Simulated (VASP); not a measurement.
# AlAs (F-43m): band edges, masses and strain, part 2 of 3

Wanted: where the band edges of AlAs lie, how heavy the carriers are and how strain moves the gap. The start is a cell from a database of measured crystal structures.

VASP 6.6.1, plane waves and PAW; the level of theory is named at each step.

So far, least gap on mesh and path (eV): step 3 (bands on a dense mesh, PBEsol) 1.32; step 5 (bands with spin-orbit coupling, PBEsol, spin-orbit coupling) 1.22.

## Step 8: Bands on the mesh of the strain series

The unstrained gap is taken on the mesh of the strained cells, so that mesh errors cancel.

Input file INCAR:

```
SYSTEM = AlAs
PREC = Accurate
ENCUT = 400
EDIFF = 1E-06
NELM = 100
ISMEAR = 0
SIGMA = 0.02
LREAL = .FALSE.
ALGO = Normal
GGA = PS
NBANDS = 16
LORBIT = 11
LWAVE = .FALSE.
LCHARG = .FALSE.
KPAR = 4
ISIF = 2
```

Input file POSCAR:

```
AlAs
1.0
    0.0000000000      2.8304000000      2.8304000000
    2.8304000000      0.0000000000      2.8304000000
    2.8304000000      2.8304000000      0.0000000000
Al As
1 1
Direct
    0.0000000000      0.0000000000      0.0000000000
    0.2500000000      0.2500000000      0.2500000000
```

Input file KPOINTS:

```
Automatic mesh
0
Gamma
8 8 8
0 0 0
```

Input file KPOINTS_OPT:

```
Line mode
16
Line-mode
Reciprocal
  0.00000000   0.00000000   0.00000000 GAMMA
  0.50000000   0.00000000   0.50000000 X

  0.50000000   0.00000000   0.50000000 X
  0.50000000   0.25000000   0.75000000 W

  0.50000000   0.25000000   0.75000000 W
  0.37500000   0.37500000   0.75000000 K

  0.37500000   0.37500000   0.75000000 K
  0.00000000   0.00000000   0.00000000 GAMMA

  0.00000000   0.00000000   0.00000000 GAMMA
  0.50000000   0.50000000   0.50000000 L

  0.50000000   0.50000000   0.50000000 L
  0.62500000   0.25000000   0.62500000 U

  0.62500000   0.25000000   0.62500000 U
  0.50000000   0.25000000   0.75000000 W

  0.50000000   0.25000000   0.75000000 W
  0.50000000   0.50000000   0.50000000 L

  0.50000000   0.50000000   0.50000000 L
  0.37500000   0.37500000   0.75000000 K

  0.62500000   0.25000000   0.62500000 U
  0.50000000   0.00000000   0.50000000 X
```

Potentials, in the order of the species: Al and As (PBE family, release 64).

Command:

```bash
> mpirun -np 4 vasp_std
```

The job ended after 29 s (4 MPI ranks of AMD EPYC 7R43, shared host; peak memory 0.57 GiB; 1.9 min of CPU time).

Numbers from this step:

| Quantity | Value |
| --- | --- |
| SCF cycles | 12 |
| bands | 16 |
| irreducible k-points | 29 |
| free energy (TOTEN) | -10.06 eV |
| Fermi energy | 3.938 eV |
| pressure | 0.8107 GPa |
| least gap on mesh and path | 1.318 eV |
| least direct gap on mesh and path | 1.979 eV |

Electronic bands along the path, in eV, zero at the valence-band top; v1 is the highest filled band, c1 the lowest empty one:

| point | v3 | v2 | v1 | c1 | c2 | c3 | c4 |
| --- | --- | --- | --- | --- | --- | --- | --- |
| Γ | 0.00 | 0.00 | 0.00 | 1.98 | 4.26 | 4.26 | 4.26 |
| 0.53 of the way | -3.46 | -1.45 | -1.45 | 2.38 | 3.54 | 7.07 | 7.07 |
| X | -5.44 | -2.19 | -2.19 | 1.32 | 2.22 | 10.28 | 10.28 |
| 0.53 of the way | -5.27 | -2.77 | -2.60 | 2.53 | 3.47 | 7.86 | 8.60 |
| W | -5.09 | -3.22 | -2.86 | 4.23 | 5.62 | 5.65 | 5.97 |
| 0.53 of the way | -5.14 | -3.38 | -2.29 | 2.95 | 5.01 | 6.75 | 7.43 |
| K | -5.18 | -3.46 | -1.81 | 2.14 | 4.91 | 8.13 | 8.26 |
| 0.53 of the way | -3.48 | -1.83 | -0.38 | 3.66 | 4.76 | 5.03 | 5.84 |
| Γ | 0.00 | 0.00 | 0.00 | 1.98 | 4.26 | 4.26 | 4.26 |
| 0.47 of the way | -3.16 | -0.44 | -0.44 | 2.61 | 4.86 | 4.86 | 6.13 |
| L | -5.60 | -0.83 | -0.83 | 2.08 | 4.63 | 4.63 | 7.58 |
| 0.47 of the way | -5.38 | -2.36 | -1.21 | 2.94 | 4.78 | 5.68 | 7.77 |
| U | -5.18 | -3.46 | -1.81 | 2.14 | 4.91 | 8.13 | 8.26 |
| 0.47 of the way | -5.14 | -3.38 | -2.29 | 2.95 | 5.01 | 6.75 | 7.43 |
| W | -5.09 | -3.22 | -2.86 | 4.23 | 5.62 | 5.65 | 5.97 |
| 0.53 of the way | -5.32 | -2.58 | -1.47 | 3.54 | 4.14 | 6.40 | 7.70 |
| L | -5.60 | -0.83 | -0.83 | 2.08 | 4.63 | 4.63 | 7.58 |
| 0.47 of the way | -5.38 | -2.36 | -1.21 | 2.94 | 4.78 | 5.68 | 7.77 |
| K | -5.18 | -3.46 | -1.81 | 2.14 | 4.91 | 8.13 | 8.26 |
| jump to U | -5.18 | -3.46 | -1.81 | 2.14 | 4.91 | 8.13 | 8.26 |
| 0.53 of the way | -5.37 | -2.69 | -2.10 | 1.66 | 2.85 | 9.57 | 9.61 |
| X | -5.44 | -2.19 | -2.19 | 1.32 | 2.22 | 10.28 | 10.28 |

Of the projections kept (Al, As), the largest for each band there; the rest of the weight can lie on other orbitals:

```csv
point,v3,v2,v1,c1,c2,c3,c4
Γ,As 0.93,As 0.93,As 0.93,As 0.64,Al 0.72,Al 0.72,Al 0.72
X,Al 0.52,As 0.77,As 0.77,As 0.57,Al 0.58,As 0.63,As 0.63
W,Al 0.56,As 0.81,As 0.72,As 0.98,As 0.63,Al 0.58,Al 0.53
K,Al 0.53,As 0.76,As 0.79,As 0.51,As 0.67,As 0.63,As 0.52
Γ,As 0.93,As 0.93,As 0.93,As 0.64,Al 0.72,Al 0.72,Al 0.72
L,As 0.56,As 0.84,As 0.84,Al 0.53,Al 0.55,Al 0.55,As 0.88
```

The path shows an indirect gap of 1.32 eV (valence top at Γ, conduction bottom at X). The least direct gap is 1.98 eV.

## Step 9: Strained cell, atoms relaxed, strain hydrostatic -0.5 %

Strain can move atoms inside the cell where symmetry leaves them free, so a relaxation comes before the gap is read.

INCAR: that of step 8 with these lines changed.

```diff
@@ -10,3 +10,3 @@
 GGA = PS
-NBANDS = 16
+NBANDS = 10
 LORBIT = 11
@@ -15,2 +15,5 @@
 KPAR = 4
+IBRION = 2
+NSW = 30
 ISIF = 2
+EDIFFG = -0.003
```

Input file POSCAR:

```
AlAs
1.0
    0.0000000000      2.8162480000      2.8162480000
    2.8162480000      0.0000000000      2.8162480000
    2.8162480000      2.8162480000      0.0000000000
Al As
1 1
Direct
    0.0000000000      0.0000000000      0.0000000000
    0.2500000000      0.2500000000      0.2500000000
```

KPOINTS is that of step 8.

Command:

```bash
> mpirun -np 4 vasp_std
```

Elapsed: 6 s, on 4 MPI ranks; peak memory 0.49 GiB; 20 s of CPU time.

The forces vanish from the start, and no atom moves.

This step gave:

| Property | Result |
| --- | --- |
| bands | 10 |
| Fermi energy | 4.014 eV |
| pressure | 1.977 GPa |
| gap on the k-mesh | 1.292 eV |
| least direct gap on the k-mesh | 2.097 eV |

## Step 10: Bands of the strained cell, strain hydrostatic -0.5 %

The gap is read at the strained, relaxed geometry.

INCAR: that of step 9 with these lines changed.

```diff
@@ -10,3 +10,3 @@
 GGA = PS
-NBANDS = 10
+NBANDS = 16
 LORBIT = 11
@@ -15,5 +15,2 @@
 KPAR = 4
-IBRION = 2
-NSW = 30
 ISIF = 2
-EDIFFG = -0.003
```

POSCAR is that of step 9.

KPOINTS is that of step 9.

KPOINTS_OPT is that of step 8.

Command:

```bash
> mpirun -np 4 vasp_std
```

It took 24 s on 4 MPI ranks; peak memory 0.54 GiB.

Numbers from this step:

| Quantity | Value |
| --- | --- |
| bands | 16 |
| Fermi energy | 4.080 eV |
| pressure | 1.987 GPa |
| least gap on mesh and path | 1.292 eV |
| least direct gap on mesh and path | 2.097 eV |

Electronic bands along the path, in eV, zero at the valence-band top; v1 is the highest filled band, c1 the lowest empty one:

| point | v3 | v2 | v1 | c1 | c2 | c3 | c4 |
| --- | --- | --- | --- | --- | --- | --- | --- |
| Γ | 0.00 | 0.00 | 0.00 | 2.10 | 4.29 | 4.29 | 4.29 |
| 0.47 of the way | -3.00 | -1.27 | -1.27 | 2.65 | 3.88 | 6.61 | 6.61 |
| X | -5.50 | -2.22 | -2.22 | 1.29 | 2.22 | 10.40 | 10.40 |
| 0.47 of the way | -5.36 | -2.71 | -2.58 | 2.26 | 3.22 | 8.35 | 9.10 |
| W | -5.13 | -3.28 | -2.91 | 4.24 | 5.70 | 5.70 | 5.99 |
| 0.47 of the way | -5.18 | -3.41 | -2.43 | 3.16 | 5.07 | 6.62 | 7.28 |
| K | -5.23 | -3.52 | -1.84 | 2.13 | 4.94 | 8.20 | 8.36 |
| 0.47 of the way | -3.94 | -2.25 | -0.54 | 3.71 | 5.07 | 5.31 | 5.93 |
| Γ | 0.00 | 0.00 | 0.00 | 2.10 | 4.29 | 4.29 | 4.29 |
| 0.53 of the way | -3.68 | -0.53 | -0.53 | 2.57 | 4.91 | 4.91 | 6.71 |
| L | -5.67 | -0.84 | -0.84 | 2.14 | 4.64 | 4.64 | 7.60 |
| 0.47 of the way | -5.44 | -2.40 | -1.23 | 2.97 | 4.82 | 5.70 | 7.84 |
| U | -5.23 | -3.52 | -1.84 | 2.13 | 4.94 | 8.20 | 8.36 |
| 0.47 of the way | -5.19 | -3.44 | -2.33 | 2.95 | 5.04 | 6.82 | 7.50 |
| W | -5.13 | -3.28 | -2.91 | 4.24 | 5.70 | 5.70 | 5.99 |
| 0.47 of the way | -5.30 | -2.88 | -1.68 | 3.70 | 4.23 | 6.93 | 7.53 |
| L | -5.67 | -0.84 | -0.84 | 2.14 | 4.64 | 4.64 | 7.60 |
| 0.53 of the way | -5.38 | -2.67 | -1.32 | 2.88 | 5.15 | 6.00 | 7.55 |
| K | -5.23 | -3.52 | -1.84 | 2.13 | 4.94 | 8.20 | 8.36 |
| jump to U | -5.23 | -3.52 | -1.84 | 2.13 | 4.94 | 8.20 | 8.36 |
| 0.53 of the way | -5.42 | -2.73 | -2.14 | 1.64 | 2.86 | 9.67 | 9.72 |
| X | -5.50 | -2.22 | -2.22 | 1.29 | 2.22 | 10.40 | 10.40 |

Of the projections kept (Al, As), the largest for each band there; the rest of the weight can lie on other orbitals:

```csv
point,v3,v2,v1,c1,c2,c3,c4
Γ,As 0.93,As 0.93,As 0.93,As 0.65,Al 0.72,Al 0.72,Al 0.72
X,Al 0.51,As 0.77,As 0.77,As 0.57,Al 0.58,As 0.63,As 0.63
W,Al 0.55,As 0.81,As 0.72,As 0.99,As 0.63,Al 0.58,Al 0.52
K,Al 0.53,As 0.76,As 0.79,As 0.52,As 0.67,As 0.64,As 0.53
Γ,As 0.93,As 0.93,As 0.93,As 0.65,Al 0.72,Al 0.72,Al 0.72
L,As 0.56,As 0.84,As 0.84,Al 0.53,Al 0.54,Al 0.54,As 0.87
```

The path shows an indirect gap of 1.29 eV (valence top at Γ, conduction bottom at X). The least direct gap is 2.10 eV.

## Step 11: Strained cell, atoms relaxed, strain hydrostatic 0.5 %

INCAR: that of step 10 with these lines changed.

```diff
@@ -10,3 +10,3 @@
 GGA = PS
-NBANDS = 16
+NBANDS = 10
 LORBIT = 11
@@ -15,2 +15,5 @@
 KPAR = 4
+IBRION = 2
+NSW = 30
 ISIF = 2
+EDIFFG = -0.003
```

Input file POSCAR:

```
AlAs
1.0
    0.0000000000      2.8445520000      2.8445520000
    2.8445520000      0.0000000000      2.8445520000
    2.8445520000      2.8445520000      0.0000000000
Al As
1 1
Direct
    0.0000000000      0.0000000000      0.0000000000
    0.2500000000      0.2500000000      0.2500000000
```

KPOINTS is that of step 10.

Command:

```bash
> mpirun -np 4 vasp_std
```

The job ended after 5 s (4 MPI ranks; peak memory 0.47 GiB).

The forces vanish from the start, and no atom moves.

## Step 12: Bands of the strained cell, strain hydrostatic 0.5 %

INCAR: that of step 11 with these lines changed.

```diff
@@ -10,3 +10,3 @@
 GGA = PS
-NBANDS = 10
+NBANDS = 16
 LORBIT = 11
@@ -15,5 +15,2 @@
 KPAR = 4
-IBRION = 2
-NSW = 30
 ISIF = 2
-EDIFFG = -0.003
```

POSCAR is that of step 11.

KPOINTS is that of step 11.

KPOINTS_OPT is that of step 10.

Command:

```bash
> mpirun -np 4 vasp_std
```

It took 16 s on 4 MPI ranks; peak memory 0.55 GiB.

The electronic bands at the labelled points (eV, zero at the valence-band top; v1 is the highest filled band, c1 the lowest empty one):

```csv
point,v3,v2,v1,c1,c2,c3,c4
Γ,0.00,0.00,0.00,1.86,4.24,4.24,4.24
0.47 of the way,-2.99,-1.23,-1.23,2.64,3.79,6.50,6.50
X,-5.39,-2.15,-2.15,1.34,2.21,10.17,10.17
0.47 of the way,-5.26,-2.62,-2.49,2.28,3.19,8.19,8.91
W,-5.05,-3.16,-2.81,4.22,5.54,5.59,5.95
0.47 of the way,-5.09,-3.30,-2.35,3.15,5.00,6.50,7.16
K,-5.14,-3.40,-1.78,2.15,4.87,8.06,8.17
0.47 of the way,-3.88,-2.17,-0.53,3.59,4.98,5.24,5.82
Γ,0.00,0.00,0.00,1.86,4.24,4.24,4.24
0.53 of the way,-3.62,-0.51,-0.51,2.44,4.86,4.86,6.54
L,-5.54,-0.82,-0.82,2.02,4.62,4.62,7.55
0.53 of the way,-5.27,-2.60,-1.28,2.85,5.05,5.93,7.42
U,-5.14,-3.40,-1.78,2.15,4.87,8.06,8.17
0.47 of the way,-5.10,-3.32,-2.25,2.95,4.97,6.69,7.37
W,-5.05,-3.16,-2.81,4.22,5.54,5.59,5.95
0.53 of the way,-5.26,-2.55,-1.44,3.50,4.12,6.35,7.63
L,-5.54,-0.82,-0.82,2.02,4.62,4.62,7.55
0.53 of the way,-5.27,-2.60,-1.28,2.85,5.05,5.93,7.42
K,-5.14,-3.40,-1.78,2.15,4.87,8.06,8.17
jump to U,-5.14,-3.40,-1.78,2.15,4.87,8.06,8.17
0.47 of the way,-5.30,-2.75,-2.05,1.73,3.04,9.31,9.34
X,-5.39,-2.15,-2.15,1.34,2.21,10.17,10.17
```

Of the projections kept (Al, As), the largest for each band there; the rest of the weight can lie on other orbitals:

| point | v3 | v2 | v1 | c1 | c2 | c3 | c4 |
| --- | --- | --- | --- | --- | --- | --- | --- |
| Γ | As 0.93 | As 0.93 | As 0.93 | As 0.63 | Al 0.72 | Al 0.72 | Al 0.72 |
| X | Al 0.52 | As 0.77 | As 0.77 | As 0.56 | Al 0.58 | As 0.62 | As 0.62 |
| W | Al 0.56 | As 0.81 | As 0.73 | As 0.98 | As 0.63 | Al 0.58 | Al 0.53 |
| K | Al 0.54 | As 0.77 | As 0.79 | As 0.51 | As 0.67 | As 0.63 | As 0.52 |
| Γ | As 0.93 | As 0.93 | As 0.93 | As 0.63 | Al 0.72 | Al 0.72 | Al 0.72 |
| L | As 0.56 | As 0.84 | As 0.84 | Al 0.54 | Al 0.55 | Al 0.55 | As 0.88 |

On this path the gap is indirect, 1.34 eV, with the valence top at Γ and the conduction bottom at X. The least direct gap is 1.86 eV.

## Step 13: Strained cell, atoms relaxed, strain along x -0.5 %

INCAR: that of step 12 with these lines changed.

```diff
@@ -10,3 +10,3 @@
 GGA = PS
-NBANDS = 16
+NBANDS = 10
 LORBIT = 11
@@ -15,2 +15,5 @@
 KPAR = 4
+IBRION = 2
+NSW = 30
 ISIF = 2
+EDIFFG = -0.003
```

Input file POSCAR:

```
AlAs
1.0
    0.0000000000      2.8304000000      2.8304000000
    2.8162480000      0.0000000000      2.8304000000
    2.8162480000      2.8304000000      0.0000000000
Al As
1 1
Direct
    0.0000000000      0.0000000000      0.0000000000
    0.2500000000      0.2500000000      0.2500000000
```

KPOINTS is that of step 12.

Command:

```bash
> mpirun -np 4 vasp_std
```

Wall time 8.4 s (4 MPI ranks); peak memory 0.47 GiB; 30 s of CPU time.

The run keeps the 8 symmetry operations of its start, so it cannot find a distortion of lower symmetry.

The forces vanish from the start, and no atom moves.

## Step 14: Bands of the strained cell, strain along x -0.5 %

INCAR: that of step 13 with these lines changed.

```diff
@@ -10,3 +10,3 @@
 GGA = PS
-NBANDS = 10
+NBANDS = 16
 LORBIT = 11
@@ -15,5 +15,2 @@
 KPAR = 4
-IBRION = 2
-NSW = 30
 ISIF = 2
-EDIFFG = -0.003
```

POSCAR is that of step 13.

KPOINTS is that of step 13.

Input file KPOINTS_OPT:

```
Line mode
16
Line-mode
Reciprocal
  0.00000000   0.00000000   0.00000000 GAMMA
  0.50000000   0.00000000   0.50000000 X

  0.50000000   0.00000000   0.50000000 X
  0.75251888   0.25251888   0.50000000 Y

  0.75251888   0.25251888   0.50000000 Y
  0.75251888   0.37625944   0.37625944 S

  0.75251888   0.37625944   0.37625944 S
  0.00000000   0.00000000   0.00000000 GAMMA

  0.00000000   0.00000000   0.00000000 GAMMA
  0.00000000  -0.50000000  -0.50000000 Z

  0.00000000  -0.50000000  -0.50000000 Z
  0.24748112  -0.37625944  -0.37625944 S1

  0.24748112  -0.37625944  -0.37625944 S1
  0.50000000   0.00000000   0.00000000 N

  0.50000000   0.00000000   0.00000000 N
  0.50000000  -0.25000000   0.25000000 P

  0.50000000  -0.25000000   0.25000000 P
  0.24748112  -0.50000000  -0.25251888 Y1

  0.24748112  -0.50000000  -0.25251888 Y1
  0.00000000  -0.50000000  -0.50000000 Z

  0.50000000   0.00000000   0.50000000 X
  0.50000000  -0.25000000   0.25000000 P
```

Command:

```bash
> mpirun -np 4 vasp_std
```

Elapsed: 32 s, on 4 MPI ranks; peak memory 0.62 GiB; 2.1 min of CPU time.

The run ends at a pressure of 1.19 GPa.

## Step 15: Strained cell, atoms relaxed, strain along x 0.5 %

INCAR: that of step 14 with these lines changed.

```diff
@@ -10,3 +10,3 @@
 GGA = PS
-NBANDS = 16
+NBANDS = 10
 LORBIT = 11
@@ -15,2 +15,5 @@
 KPAR = 4
+IBRION = 2
+NSW = 30
 ISIF = 2
+EDIFFG = -0.003
```

Input file POSCAR:

```
AlAs
1.0
    0.0000000000      2.8304000000      2.8304000000
    2.8445520000      0.0000000000      2.8304000000
    2.8445520000      2.8304000000      0.0000000000
Al As
1 1
Direct
    0.0000000000      0.0000000000      0.0000000000
    0.2500000000      0.2500000000      0.2500000000
```

KPOINTS is that of step 14.

Command:

```bash
> mpirun -np 4 vasp_std
```

It took 8.8 s on 4 MPI ranks; peak memory 0.52 GiB.

The forces vanish from the start, and no atom moves.

## Step 16: Bands of the strained cell, strain along x 0.5 %

INCAR: that of step 15 with these lines changed.

```diff
@@ -10,3 +10,3 @@
 GGA = PS
-NBANDS = 10
+NBANDS = 16
 LORBIT = 11
@@ -15,5 +15,2 @@
 KPAR = 4
-IBRION = 2
-NSW = 30
 ISIF = 2
-EDIFFG = -0.003
```

POSCAR is that of step 15.

KPOINTS is that of step 15.

Input file KPOINTS_OPT:

```
Line mode
16
Line-mode
Reciprocal
  0.00000000   0.00000000   0.00000000 GAMMA
 -0.50000000  -0.50000000   0.00000000 X

 -0.50000000  -0.50000000   0.00000000 X
 -0.74751863  -0.50000000  -0.24751863 Y

 -0.74751863  -0.50000000  -0.24751863 Y
 -0.74751863  -0.37375931  -0.37375931 S

 -0.74751863  -0.37375931  -0.37375931 S
  0.00000000   0.00000000   0.00000000 GAMMA

  0.00000000   0.00000000   0.00000000 GAMMA
  0.00000000   0.50000000   0.50000000 Z

  0.00000000   0.50000000   0.50000000 Z
 -0.25248137   0.37375931   0.37375931 S1

 -0.25248137   0.37375931   0.37375931 S1
 -0.50000000   0.00000000   0.00000000 N

 -0.50000000   0.00000000   0.00000000 N
 -0.50000000  -0.25000000   0.25000000 P

 -0.50000000  -0.25000000   0.25000000 P
 -0.25248137   0.24751863   0.50000000 Y1

 -0.25248137   0.24751863   0.50000000 Y1
  0.00000000   0.50000000   0.50000000 Z

 -0.50000000  -0.50000000   0.00000000 X
 -0.50000000  -0.25000000   0.25000000 P
```

Command:

```bash
> mpirun -np 4 vasp_std
```

It took 18 s on 4 MPI ranks; peak memory 0.61 GiB; 68 s of CPU time.

Within 0.02 Å the cell has space group F-43m; at a tight tolerance a small distortion makes it I-4m2.

Electronic bands along the path, in eV, zero at the valence-band top; v1 is the highest filled band, c1 the lowest empty one:

```csv
point,v3,v2,v1,c1,c2,c3,c4
Γ,-0.02,0.00,0.00,1.93,4.24,4.24,4.25
0.53 of the way,-3.45,-1.47,-1.46,2.36,3.52,7.00,7.08
X,-5.42,-2.19,-2.19,1.31,2.19,10.18,10.28
0.53 of the way,-5.26,-2.77,-2.60,2.49,3.42,7.91,8.64
Y,-5.09,-3.21,-2.85,4.23,5.59,5.65,5.99
0.47 of the way,-5.14,-3.35,-2.37,3.20,5.10,6.50,7.15
S,-5.19,-3.45,-1.78,2.17,4.97,8.08,8.20
0.47 of the way,-3.90,-2.21,-0.52,3.65,4.98,5.25,5.84
Γ,-0.02,0.00,0.00,1.93,4.24,4.24,4.25
0.47 of the way,-3.01,-1.23,-1.23,2.65,3.81,6.52,6.52
Z,-5.46,-2.16,-2.16,1.33,2.24,10.24,10.24
0.53 of the way,-5.36,-2.79,-2.05,1.74,3.09,9.36,9.40
S1,-5.19,-3.45,-1.78,2.17,4.97,8.08,8.20
0.53 of the way,-5.37,-2.37,-1.19,2.95,4.73,5.67,7.79
N,-5.59,-0.85,-0.81,2.05,4.60,4.64,7.56
0.53 of the way,-5.24,-2.83,-1.65,3.62,4.17,6.84,7.45
P,-5.08,-3.21,-2.85,4.19,5.55,5.57,5.92
0.47 of the way,-5.17,-3.44,-1.84,2.14,4.85,7.90,8.38
Y1,-5.09,-3.21,-2.85,4.23,5.59,5.65,5.99
0.47 of the way,-5.28,-2.76,-2.59,2.57,3.51,7.80,8.52
Z,-5.46,-2.16,-2.16,1.33,2.24,10.24,10.24
jump to X,-5.42,-2.19,-2.19,1.31,2.19,10.18,10.28
0.53 of the way,-5.26,-2.77,-2.60,2.50,3.43,7.78,8.51
P,-5.08,-3.21,-2.85,4.19,5.55,5.57,5.92
```

Of the projections kept (Al, As), the largest for each band there; the rest of the weight can lie on other orbitals:

```
point       v3       v2       v1       c1       c2       c3       c4
    Γ  As 0.92  As 0.93  As 0.93  As 0.64  Al 0.72  Al 0.72  Al 0.72
    X  Al 0.52  As 0.77  As 0.77  As 0.56  Al 0.58  As 0.63  As 0.62
    Y  Al 0.56  As 0.81  As 0.73  As 0.98  As 0.63  Al 0.58  Al 0.51
    S  Al 0.54  As 0.76  As 0.79  As 0.52  As 0.67  As 0.63  As 0.52
    Γ  As 0.92  As 0.93  As 0.93  As 0.64  Al 0.72  Al 0.72  Al 0.72
    Z  Al 0.52  As 0.77  As 0.77  As 0.57  Al 0.58  As 0.62  As 0.62
```

## Step 17: Deformation of the gap

This step: gap under strain, PBEsol; plane waves and PAW (VASP 6.6.1).

The slopes are differences of the gaps above.

Derived from the runs above.

Linear strain along the axis, or along all three, without spin-orbit coupling; gaps are the least on mesh and path; a direction without two finished runs is left out; the two slopes differ by curvature, or where strain splits an edge or moves it to another point. Gap under strain:

```csv
strain,gap at -0.5 % (eV),gap unstrained (eV),gap at +0.5 % (eV),slope under compression (eV per unit strain),slope under tension (eV per unit strain)
hydrostatic,1.292,1.318,1.344,5.28,5.14
along x,1.277,1.318,1.311,8.22,-1.5
```

(Continued in part 3 of 3.)

[Lines on the potential files, build, host, timing and source positions are cut from VASP's logs without a mark.]

[Logs are printed without paths, hosts, clocks, repeated set-up lines and the standing remarks that a program may print on its own settings, such as how far it seeks lower states.]

[Hosts, paths, dates, database ids (printed as entryN), source tags and the programs' standing remarks are cut or masked in the printed files.]

[In band tables of VASP the shares of atoms and orbitals are scaled to a sum of 1 inside the atoms' spheres.]

[Gaps and slopes under strain along one axis are those of the sampled path and mesh points; where strain splits equal valleys, another of them can be the edge.]
